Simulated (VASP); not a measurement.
# CuPd (Pm-3m) in VASP: further runs

CuPd is run at these levels: PBEsol; tasks: vibrations by perturbation theory.

Everything below comes from runs of VASP 6.6.1. Logs are shortened: lines on timing, memory, paths and dates and some standing lists are left out, and cuts for length are marked.

## (1) The cell of the first run

The structure is cubic, space group Pm-3m (No. 221). Conventional cell: a = 2.942 Å, b = 2.942 Å, c = 2.942 Å, α = 90.00°, β = 90.00°, γ = 90.00°. Cu (site symmetry m-3m) has 8 Pd at 2.55 Å and 6 Cu at 2.94 Å within 3.4 Å. Within 3.4 Å of Pd (site symmetry m-3m) lie 8 Cu at 2.55 Å and 6 Pd at 2.94 Å.

## (2) Vibrations by perturbation theory, PBEsol (12.73 Å³/atom)

INCAR reads:

```
PREC     = Accurate       # precision mode
ENCUT    = 520            # plane-wave cutoff, eV
EDIFF    = 1E-8           # SCF threshold, eV
ISMEAR   = -1             # smearing method
SIGMA    = 0.1            # smearing width, eV
LREAL    = F              # projectors in reciprocal space
LASPH    = T              # aspherical terms in the spheres
NELM     = 80             # most SCF steps
ALGO     = Normal         # electronic algorithm
ISIF     = 2              # what is computed and relaxed
LWAVE    = F              # write WAVECAR
LCHARG   = T              # write CHGCAR
GGA      = PS             # functional
IBRION   = 8              # ionic algorithm
NSW      = 1              # ionic steps
```

KPOINTS reads:

```
Automatic mesh
0
Gamma
  12 12 12
```

POSCAR reads:

```
CuPd
1.0
    2.9420027329      0.0000000000      0.0000000000
    0.0000000000      2.9420027329      0.0000000000
    0.0000000000      0.0000000000      2.9420027329
Cu Pd
1 1
Direct
    0.0000000000      0.0000000000      0.0000000000
    0.5000000000      0.5000000000      0.5000000000
```

Potentials or basis: VASP PAW PBE potentials, release 64 (Cu, Pd).

Command:

```sh
cat potpaw_PBE.64/Cu/POTCAR potpaw_PBE.64/Pd/POTCAR > POTCAR
mpirun -np 1 vasp_std > vasp.out
```

OUTCAR:

```text
PREC = Accurate
   ENCUT = 520
   EDIFF = 1E-8
   ISMEAR = -1
   LREAL = F
   LASPH = T
   NELM = 80
   ISIF = 2
   GGA = PS
   IBRION = 8
   NSW = 1

 ion  position               nearest neighbor table
   1  0.000  0.000  0.000-   2 2.55   2 2.55   2 2.55   2 2.55   2 2.55   2 2.55   2 2.55   2 2.55

   2  0.500  0.500  0.500-   1 2.55   1 2.55   1 2.55   1 2.55   1 2.55   1 2.55   1 2.55   1 2.55

  LATTYP: Found a simple cubic cell.
 ALAT       =     2.9420027329

  Lattice vectors:

 A1 = (   2.9420027329,   0.0000000000,   0.0000000000)
 A2 = (   0.0000000000,   2.9420027329,   0.0000000000)
 A3 = (   0.0000000000,   0.0000000000,   2.9420027329)

Analysis of symmetry for initial positions (statically):
=====================================================================
 Subroutine PRICEL returns:
 Original cell was already a primitive cell.

 Routine SETGRP: Setting up the symmetry group for a
 simple cubic supercell.

 Subroutine GETGRP returns: Found 48 space group operations
 (whereof 48 operations were pure point group operations)
 out of a pool of 48 trial point group operations.

The static configuration has the point symmetry O_h .

Analysis of symmetry for dynamics (positions and initial velocities):
=====================================================================
 Subroutine PRICEL returns:
 Original cell was already a primitive cell.

 Routine SETGRP: Setting up the symmetry group for a
 simple cubic supercell.

 Subroutine GETGRP returns: Found 48 space group operations
 (whereof 48 operations were pure point group operations)
 out of a pool of 48 trial point group operations.

The dynamic configuration has the point symmetry O_h .

 Subroutine INISYM returns: Found 48 space group operations
 (whereof 48 operations are pure point group operations),
 and found     1 'primitive' translations

----------------------------------------------------------------------------------------

                                     Primitive cell

  volume of cell :      25.4642

  direct lattice vectors                    reciprocal lattice vectors
     2.942002733  0.000000000  0.000000000     0.339904511  0.000000000  0.000000000
     0.000000000  2.942002733  0.000000000     0.000000000  0.339904511  0.000000000
     0.000000000  0.000000000  2.942002733     0.000000000  0.000000000  0.339904511

  length of vectors
     2.942002733  2.942002733  2.942002733     0.339904511  0.339904511  0.339904511

  position of ions in fractional coordinates (direct lattice)
     0.000000000  0.000000000  0.000000000
     0.500000000  0.500000000  0.500000000

  ion indices of the primitive-cell ions
   primitive index   ion index
                 1           1
                 2           2

----------------------------------------------------------------------------------------

 KPOINTS: Automatic mesh

Automatic generation of k-mesh.
 Grid dimensions read from file:
 generate k-points for:   12   12   12

 Generating k-lattice:

  Cartesian coordinates                     Fractional coordinates (reciprocal lattice)
     0.028325376  0.000000000  0.000000000     0.083333333  0.000000000  0.000000000
     0.000000000  0.028325376  0.000000000     0.000000000  0.083333333  0.000000000
     0.000000000  0.000000000  0.028325376     0.000000000  0.000000000  0.083333333

  Length of vectors
     0.028325376  0.028325376  0.028325376

  Shift w.r.t. Gamma in fractional coordinates (k-lattice)
     0.000000000  0.000000000  0.000000000

 Subroutine IBZKPT returns following result:
 ===========================================

 Found     84 irreducible k-points:
[... 85 lines left out ...]

 number of electron      21.0000008 magnetization

 Free energy of the ion-electron system (eV)
  ---------------------------------------------------
  ext. energy  EPLUGINS =         0.00000000
  ---------------------------------------------------
  free energy    TOTEN  =       -10.51221227 eV

  energy without entropy =      -10.46605146  energy(sigma->0) =      -10.48913187

 E-fermi :   8.9170     XC(G=0): -13.4131

 val. band max:        8.9146451090   @ k =   0.5000   0.2500   0.0000
 cond. band min:       9.1112115928   @ k =   0.4167   0.3333   0.0833
 fundamental gap:      0.1965664838
 Fermi energy:         8.9170095580

 k-point     1 :       0.0000    0.0000    0.0000
  band No.  band energies     occupation
      1       0.7122      2.00000
      2       4.0181      2.00000
      3       4.0181      2.00000
      4       6.2733      2.00000
      5       6.2733      2.00000
      6       6.2733      2.00000
      7       7.6943      1.99999
      8       7.6943      1.99999
      9       8.7405      1.70771
     10       8.7405      1.70771
     11       8.7405      1.70771
     12      17.9723      0.00000
     13      17.9723      0.00000
     14      17.9723      0.00000
[... 377 lines left out ...]
      1       3.5971      2.00000
      2       4.3107      2.00000
      3       5.4212      2.00000
      4       5.6374      2.00000
      5       6.6314      2.00000
      6       7.1598      2.00000
      7       7.4185      2.00000
      8       7.6083      2.00000
      9       8.3572      1.99261
     10       8.4241      1.98564
     11       8.8206      1.44790
     12      11.1676      0.00000
     13      16.5482      0.00000
     14      18.9962      0.00000

 [... further k-points ...]

------------------------ aborting loop because EDIFF is reached ----------------------------------------

  FORCE on cell =-STRESS in cart. coord.  units (eV):
  Direction    XX          YY          ZZ          XY          YZ          ZX
  --------------------------------------------------------------------------------------
  -------------------------------------------------------------------------------------
  Total        0.6557716      0.6557716      0.6557716      0.0000000     -0.0000000      0.0000000
  in kB       41.2604533     41.2604533     41.2604533      0.0000000     -0.0000000      0.0000000
  external PRESSURE =      41.2604533 kB  Pullay stress =       0.0000000 kB

 VOLUME and BASIS-vectors are now :
 -----------------------------------------------------------------------------
  energy-cutoff  :      520.00
  volume of cell :       25.46
      direct lattice vectors                 reciprocal lattice vectors
     2.942002733  0.000000000  0.000000000     0.339904511  0.000000000  0.000000000
     0.000000000  2.942002733  0.000000000     0.000000000  0.339904511  0.000000000
     0.000000000  0.000000000  2.942002733     0.000000000  0.000000000  0.339904511

 POSITION                                       TOTAL-FORCE (eV/Angst)
 -----------------------------------------------------------------------------------
      0.00000      0.00000      0.00000         0.000000      0.000000      0.000000
      1.47100      1.47100      1.47100         0.000000      0.000000      0.000000
 -----------------------------------------------------------------------------------
    total drift:                                0.000000      0.000000     -0.000000

  FREE ENERGIE OF THE ION-ELECTRON SYSTEM (eV)
  ---------------------------------------------------
  free  energy   TOTEN  =       -10.5122122743 eV

  energy  without entropy=      -10.4660514644  energy(sigma->0) =      -10.48913187

[... ionic steps 2 to 3 ...]

--------------------------------------- Ionic step        4  -------------------------------------------

------------------------ aborting loop because EDIFF is reached ----------------------------------------

[... ionic steps 5 to 6 ...]

--------------------------------------- Ionic step        7  -------------------------------------------

 Free energy of the ion-electron system (eV)
  ---------------------------------------------------
  ---------------------------------------------------
  free energy    TOTEN  =        -0.24963598 eV

  energy without entropy =       -0.24963597

------------------------ aborting loop because EDIFF is reached ----------------------------------------

 INTERNAL STRAIN TENSOR  FOR ION    2  DIRECTION 1   (eV/Angst):
 -----------------------------------------------------------------------------
    -0.05329  0.00000  0.00000
    -0.00000 -0.02766 -0.00000
     0.00000 -0.00000 -0.02766

 INTERNAL STRAIN TENSOR FOR ION    2 for displacements in x,y,z  (eV/Angst):
          X           Y           Z          XY          YZ          ZX
  --------------------------------------------------------------------------------
  x     0.00000     0.00000     0.00000     0.00000     0.00000     0.00000
  y     0.00000     0.00000     0.00000     0.00000     0.00000     0.00000
  z     0.00000     0.00000     0.00000     0.00000     0.00000     0.00000

 SECOND DERIVATIVES (NOT SYMMETRIZED)
 ------------------------------------
               1X          1Y          1Z          2X          2Y          2Z
  1X    -8.024037   -0.000000    0.000000    8.024037    0.000000   -0.000000
  1Y    -0.000000   -8.024037    0.000000    0.000000    8.024037   -0.000000
  1Z    -0.000000   -0.000000   -8.024037    0.000000    0.000000    8.024037
  2X     8.009449    0.000000   -0.000000   -8.009449   -0.000000    0.000000
  2Y     0.000000    8.009449    0.000000   -0.000000   -8.009449   -0.000000
  2Z    -0.000000   -0.000000    8.009449    0.000000    0.000000   -8.009449

 Eigenvectors and eigenvalues of the dynamical matrix
 ----------------------------------------------------

   1 f  =    7.018186 THz    44.096563 2PiTHz  234.101487 cm-1    29.024872 meV
             X         Y         Z           dx          dy          dz
      0.000000  0.000000  0.000000    -0.791550   -0.000000   -0.000000
      1.471001  1.471001  1.471001     0.611105    0.000000    0.000000
[... 21 lines left out ...]
   6 f/i=    0.003089 THz     0.019408 2PiTHz    0.103035 cm-1     0.012775 meV
             X         Y         Z           dx          dy          dz
      0.000000  0.000000  0.000000    -0.000000   -0.538218   -0.289431
      1.471001  1.471001  1.471001    -0.000000   -0.697142   -0.374893

--------------------------------------------------------------------------------------------------------

 ELASTIC MODULI CONTR FROM IONIC RELAXATION (kBar)
 Direction    XX          YY          ZZ          XY          YZ          ZX
 --------------------------------------------------------------------------------
 XX           0.0000      0.0000      0.0000      0.0000      0.0000      0.0000
 YY           0.0000      0.0000      0.0000      0.0000      0.0000      0.0000
 ZZ           0.0000      0.0000      0.0000      0.0000      0.0000      0.0000
 XY           0.0000      0.0000      0.0000      0.0000      0.0000      0.0000
 YZ           0.0000      0.0000      0.0000      0.0000      0.0000      0.0000
 ZX           0.0000      0.0000      0.0000      0.0000      0.0000      0.0000
 --------------------------------------------------------------------------------
```

Wall time 5.1 min (1 thread of Intel Xeon 8259CL, shared host); peak memory 0.31 GiB.

What came out:

| Property | Result |
| --- | --- |
| Highest phonon frequency at Γ | 234 cm⁻¹ |

Phonon frequencies in cm⁻¹ (negative: imaginary):
| q point | frequencies |
| --- | --- |
| (0.000, 0.000, 0.000) | 0 0 0 234 234 234 |

Caveat: the cell stands under pressure or tension, which shifts response properties; the PAW data sets were made with another functional, which shifts forces and pressure a little.

## (3) Vibrations by perturbation theory, PBEsol

This run uses another cell than the first one, of 12.99 Å³/atom.

INCAR reads:

```
PREC = Accurate ; ENCUT = 520
EDIFF = 1E-8 ; ISMEAR = -1
SIGMA = 0.1 ; LREAL = False
LASPH = True ; NELM = 60
ALGO = Normal ; ISIF = 2
LWAVE = False ; LCHARG = False
GGA = PS ; NBANDS = 18
IBRION = 8 ; NSW = 1
```

KPOINTS reads:

```
regular mesh
0
Gamma
  12 12 12
```

POSCAR reads:

```
CuPd
1.0
    2.9618817328      0.0000000000      0.0000000000
    0.0000000000      2.9618817328      0.0000000000
    0.0000000000      0.0000000000      2.9618817328
Cu Pd
1 1
Direct
    0.0000000000      0.0000000000      0.0000000000
    0.5000000000      0.5000000000      0.5000000000
```

Potentials or basis: VASP PAW PBE potentials, release 64 (Cu, Pd).

Command:

```sh
cat potpaw_PBE.64/Cu/POTCAR potpaw_PBE.64/Pd/POTCAR > POTCAR
mpirun -np 1 vasp_std > vasp.out
```

OUTCAR:

```text
PREC = Accurate
   ENCUT = 520
   EDIFF = 1E-8
   ISMEAR = -1
   LREAL = False
   LASPH = True
   NELM = 60
   ISIF = 2
   GGA = PS
   IBRION = 8
   NSW = 1

 ion  position               nearest neighbor table
   1  0.000  0.000  0.000-   2 2.57   2 2.57   2 2.57   2 2.57   2 2.57   2 2.57   2 2.57   2 2.57

   2  0.500  0.500  0.500-   1 2.57   1 2.57   1 2.57   1 2.57   1 2.57   1 2.57   1 2.57   1 2.57

  LATTYP: Found a simple cubic cell.
 ALAT       =     2.9618817328

  Lattice vectors:

 A1 = (   2.9618817328,   0.0000000000,   0.0000000000)
 A2 = (   0.0000000000,   2.9618817328,   0.0000000000)
 A3 = (   0.0000000000,   0.0000000000,   2.9618817328)

Analysis of symmetry for initial positions (statically):
=====================================================================
 Subroutine PRICEL returns:
 Original cell was already a primitive cell.

 Routine SETGRP: Setting up the symmetry group for a
 simple cubic supercell.

 Subroutine GETGRP returns: Found 48 space group operations
 (whereof 48 operations were pure point group operations)
 out of a pool of 48 trial point group operations.

The static configuration has the point symmetry O_h .

Analysis of symmetry for dynamics (positions and initial velocities):
=====================================================================
 Subroutine PRICEL returns:
 Original cell was already a primitive cell.

 Routine SETGRP: Setting up the symmetry group for a
 simple cubic supercell.

 Subroutine GETGRP returns: Found 48 space group operations
 (whereof 48 operations were pure point group operations)
 out of a pool of 48 trial point group operations.

[... 687 lines left out ...]
    total drift:                                0.000000      0.000000     -0.000000

  FREE ENERGIE OF THE ION-ELECTRON SYSTEM (eV)
  ---------------------------------------------------
  free  energy   TOTEN  =       -10.5194391817 eV

  energy  without entropy=      -10.4727340563  energy(sigma->0) =      -10.49608662

[... ionic steps 2 to 3 ...]

--------------------------------------- Ionic step        4  -------------------------------------------

------------------------ aborting loop because EDIFF is reached ----------------------------------------

[... ionic steps 5 to 6 ...]

--------------------------------------- Ionic step        7  -------------------------------------------

 Free energy of the ion-electron system (eV)
  ---------------------------------------------------
  ---------------------------------------------------
  free energy    TOTEN  =        -0.25003974 eV

  energy without entropy =       -0.25003973

------------------------ aborting loop because EDIFF is reached ----------------------------------------

 INTERNAL STRAIN TENSOR  FOR ION    2  DIRECTION 1   (eV/Angst):
 -----------------------------------------------------------------------------
    -0.05385  0.00000  0.00000
     0.00000 -0.02802  0.00000
     0.00000  0.00000 -0.02802

 INTERNAL STRAIN TENSOR FOR ION    2 for displacements in x,y,z  (eV/Angst):
          X           Y           Z          XY          YZ          ZX
  --------------------------------------------------------------------------------
  x     0.00000     0.00000     0.00000     0.00000     0.00000     0.00000
  y     0.00000     0.00000     0.00000     0.00000     0.00000     0.00000
  z     0.00000     0.00000     0.00000     0.00000     0.00000     0.00000

 SECOND DERIVATIVES (NOT SYMMETRIZED)
 ------------------------------------
               1X          1Y          1Z          2X          2Y          2Z
  1X    -7.386620    0.000000    0.000000    7.386620   -0.000000   -0.000000
  1Y     0.000000   -7.386620    0.000000   -0.000000    7.386620   -0.000000
  1Z     0.000000    0.000000   -7.386620   -0.000000   -0.000000    7.386620
  2X     7.339534    0.000000   -0.000000   -7.339534   -0.000000    0.000000
  2Y     0.000000    7.339534   -0.000000   -0.000000   -7.339534    0.000000
  2Z     0.000000    0.000000    7.339534   -0.000000   -0.000000   -7.339534

 Eigenvectors and eigenvalues of the dynamical matrix
 ----------------------------------------------------

   1 f  =    6.727927 THz    42.272813 2PiTHz  224.419493 cm-1    27.824458 meV
             X         Y         Z           dx          dy          dz
      0.000000  0.000000  0.000000     0.000000    0.792225    0.000000
      1.480941  1.480941  1.480941     0.000000   -0.610229    0.000000
[... 21 lines left out ...]
   6 f/i=    0.010400 THz     0.065343 2PiTHz    0.346897 cm-1     0.043010 meV
             X         Y         Z           dx          dy          dz
      0.000000  0.000000  0.000000     0.610229   -0.000000    0.000000
      1.480941  1.480941  1.480941     0.792225   -0.000000    0.000000

--------------------------------------------------------------------------------------------------------

 ELASTIC MODULI CONTR FROM IONIC RELAXATION (kBar)
 Direction    XX          YY          ZZ          XY          YZ          ZX
 --------------------------------------------------------------------------------
 XX           0.0000      0.0000      0.0000      0.0000      0.0000      0.0000
 YY           0.0000      0.0000      0.0000      0.0000      0.0000      0.0000
 ZZ           0.0000      0.0000      0.0000      0.0000      0.0000      0.0000
 XY           0.0000      0.0000      0.0000      0.0000      0.0000      0.0000
 YZ           0.0000      0.0000      0.0000      0.0000      0.0000      0.0000
 ZX           0.0000      0.0000      0.0000      0.0000      0.0000      0.0000
 --------------------------------------------------------------------------------
```

OSZICAR:

```text
N       E                     dE             d eps       ncg     rms          rms(c)
DAV:   1     0.116541852089E+03    0.11654E+03   -0.10381E+04  3278   0.168E+03
DAV:   2    -0.730262590632E+01   -0.12384E+03   -0.11564E+03  3070   0.282E+02
DAV:   3    -0.120483609358E+02   -0.47457E+01   -0.45824E+01  3474   0.643E+01
DAV:   4    -0.121282905634E+02   -0.79930E-01   -0.79864E-01  3928   0.685E+00
[... 52 lines left out ...]
RMM:  13    -0.250039923481E+00    0.48534E-07    0.18345E-10 13383   0.960E-05    0.113E-05
RMM:  14    -0.250039835017E+00    0.88464E-07   -0.10566E-10 13707   0.546E-05    0.822E-06
RMM:  15    -0.250039712055E+00    0.12296E-06   -0.13097E-12 13311   0.566E-05    0.210E-06
RMM:  16    -0.250039734280E+00   -0.22225E-07    0.97659E-11 13428   0.467E-05    0.393E-07
RMM:  17    -0.250039737046E+00   -0.27660E-08    0.85261E-11 14082   0.442E-05    0.176E-07
 Linear response finished
```

It took 9.4 min on 1 thread of Intel Xeon 8259CL, shared host; peak memory 0.35 GiB.

Results:

| Quantity | Value |
| --- | --- |
| Highest phonon frequency at Γ | 224 cm⁻¹ |

Phonon frequencies in cm⁻¹ (negative: imaginary):
```tsv
q point	frequencies
(0.000, 0.000, 0.000)	0 0 0 224 224 224
```

Caveat: the PAW data sets were made with another functional, which shifts forces and pressure a little.
